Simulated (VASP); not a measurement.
# C, core levels, initial state: which settings are enough?

C, Fd-3m (no. 227), 2 atoms in the cell. LDA, core levels, initial state; PAW potentials C (LDA set). VASP 6.6.1.

Wanted: core level below the reference within 0.02 eV.

POSCAR:
```
C
1.0
    0.0000000000      1.7833700000      1.7833700000
    1.7833700000      0.0000000000      1.7833700000
    1.7833700000      1.7833700000      0.0000000000
C
2
Direct
    0.7500000000      0.7500000000      0.7500000000
    0.5000000000      0.5000000000      0.5000000000
```

The series start from ENCUT (eV): 600; k mesh: 10 × 10 × 10; EDIFF (eV): 1e-7; PREC: Accurate. Each series keeps the choices made before it, and each single choice may use up half of a tolerance.

## ENCUT (eV)

| ENCUT (eV) | Core level below the reference, largest deviation (eV) | SCF iterations | Time (s) |
|---|---|---|---|
| 400 | 0.053 | 11 | 1.2 |
| 500 | 0.032 | 11 | 1.8 |
| 600 | 0.015 | 11 | 3.6 |
| 700 | 0.005 | 11 | 2.3 |
| 800 | 0.000 | 11 | 2.3 |
| 1000 (reference) | 0.000 | 11 | 5.8 |

Chosen: 700, the loosest value from which every tighter one stays within half of the tolerance.

## k mesh

| k mesh | Core level below the reference, largest deviation (eV) | SCF iterations | Time (s) |
|---|---|---|---|
| 4 × 4 × 4 | 0.032 | 11 | 1.2 |
| 5 × 5 × 5 | 0.010 | 11 | 1.1 |
| 7 × 7 × 7 | 0.001 | 11 | 1.6 |
| 8 × 8 × 8 | 0.000 | 11 | 1.7 |
| 10 × 10 × 10 | 0.000 | 11 | 2.3 |
| 12 × 12 × 12 | 0.000 | 11 | 2.9 |
| 15 × 15 × 15 (reference) | 0.000 | 11 | 3.9 |

Chosen: 5 × 5 × 5.

## EDIFF (eV)

| EDIFF (eV) | Core level below the reference, largest deviation (eV) | SCF iterations | Time (s) |
|---|---|---|---|
| 0.0001 | 0.001 | 9 | 1.0 |
| 1e-5 | 0.001 | 9 | 1.2 |
| 1e-6 | 0.000 | 11 | 1.2 |
| 1e-7 | 0.000 | 11 | 1.1 |
| 1e-8 (reference) | 0.000 | 12 | 1.3 |

Chosen: 0.0001.

## PREC

| PREC | Core level below the reference, largest deviation (eV) | SCF iterations | Time (s) |
|---|---|---|---|
| Accurate | 0.000 | 9 | 1.0 |
| Normal | 0.000 | 9 | 1.0 |

Chosen: Accurate; no other choice that stays within half of the tolerance saves 30 % of the time.

## All choices together

| Input | Core level below the reference, largest deviation (eV) | Time (s) |
|---|---|---|
| defaults, on a 8 × 8 × 8 mesh (naive) | 0.050 | 1.0 |
| chosen settings | 0.016 | 1.0 |
| reference settings throughout | 0.000 | 14 |

The tolerance is met.

Values of the reference run: Core level below the reference: 262.8, 262.8 eV below the valence top.

## The input

INCAR:
```
GGA = CA ; PREC = Accurate
ENCUT = 700 ; EDIFF = 1E-4
LREAL = F ; LASPH = T
ALGO = Normal ; NELM = 120
LWAVE = F ; LCHARG = F
ISMEAR = 0 ; SIGMA = 0.02
ICORELEVEL = 1 ; KPAR = 2
```

KPOINTS:
```
Automatic mesh
0
Gamma
  5 5 5
  0 0 0
```

Commands:
```
cat potpaw_LDA.64/C/POTCAR > POTCAR
mpirun -np 2 vasp_std > vasp.out
```

Limits: Levels are depths of C 1s below the valence top, elements in the POSCAR's order.

The chosen input took VASP 6.6.1 1.0 s on 2 cores (Intel Xeon Platinum 8488C (Sapphire Rapids)), a shared host.
